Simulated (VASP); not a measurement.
Wanted: the native input for a VASP 6.6.1 run.

```yaml
Task: single point
Functional: PBEsol
Potentials_or_basis: VASP PAW PBE potentials, release 64 (As, Cu)
Cutoff: 520 eV
k_mesh: 6 × 5 × 7
Occupations: fermi-dirac, width 0.02 eV
Spin: no spin polarisation
Dipole_correction: no
Further_INCAR_settings: ALGO = Fast; EDIFF = 1e-07; NBANDS = 30
```

The structure of CuAs2 lies in POSCAR:

```
CuAs2
1.0
    4.8059740000      0.0000000000      0.0000000000
    0.0000000000      5.9606060000      0.0000000000
    0.0000000000      0.0000000000      3.8207230000
As Cu
4 2
Direct
    0.2059740000      0.3746160000      0.0000000000
    0.7940260000      0.6253840000      0.0000000000
    0.7059740000      0.1253840000      0.5000000000
    0.2940260000      0.8746160000      0.5000000000
    0.0000000000      0.0000000000      0.0000000000
    0.5000000000      0.5000000000      0.5000000000
```

The cell comes from a database or a generator and needn't be the stable form of this composition.

These files were run (other wordings do the same):

INCAR

```
SYSTEM = CuAs2
ALGO = Fast ; EDIFF = 1E-7
ENCUT = 520 ; GGA = PS
ISIF = 2 ; ISMEAR = -1
LASPH = .TRUE. ; LCHARG = .FALSE.
LREAL = .FALSE. ; LWAVE = .FALSE.
NBANDS = 30 ; NELM = 100
PREC = Accurate ; SIGMA = 0.02
```

KPOINTS

```
k-points
0
G
  6 5 7
  0 0 0
```

Potentials or basis: VASP PAW PBE potentials, release 64 (As, Cu).

Launch:

```sh
$ cat potpaw_PBE.64/As/POTCAR potpaw_PBE.64/Cu/POTCAR > POTCAR
$ mpirun -np 1 vasp_std > vasp.out
```

Results of the run:

* Pressure: -3.4 GPa
* Largest force: 0.130 eV/Å
* Band gap on the k mesh: none (metal or under the smearing width)

Caveat: the PAW data sets were made with another functional, which shifts forces and pressure a little.

Run time: 3.5 min on 1 thread of Intel(R) Xeon(R) Platinum 8559C (Emerald Rapids), with other jobs on the host, peak memory 0.29 GiB.
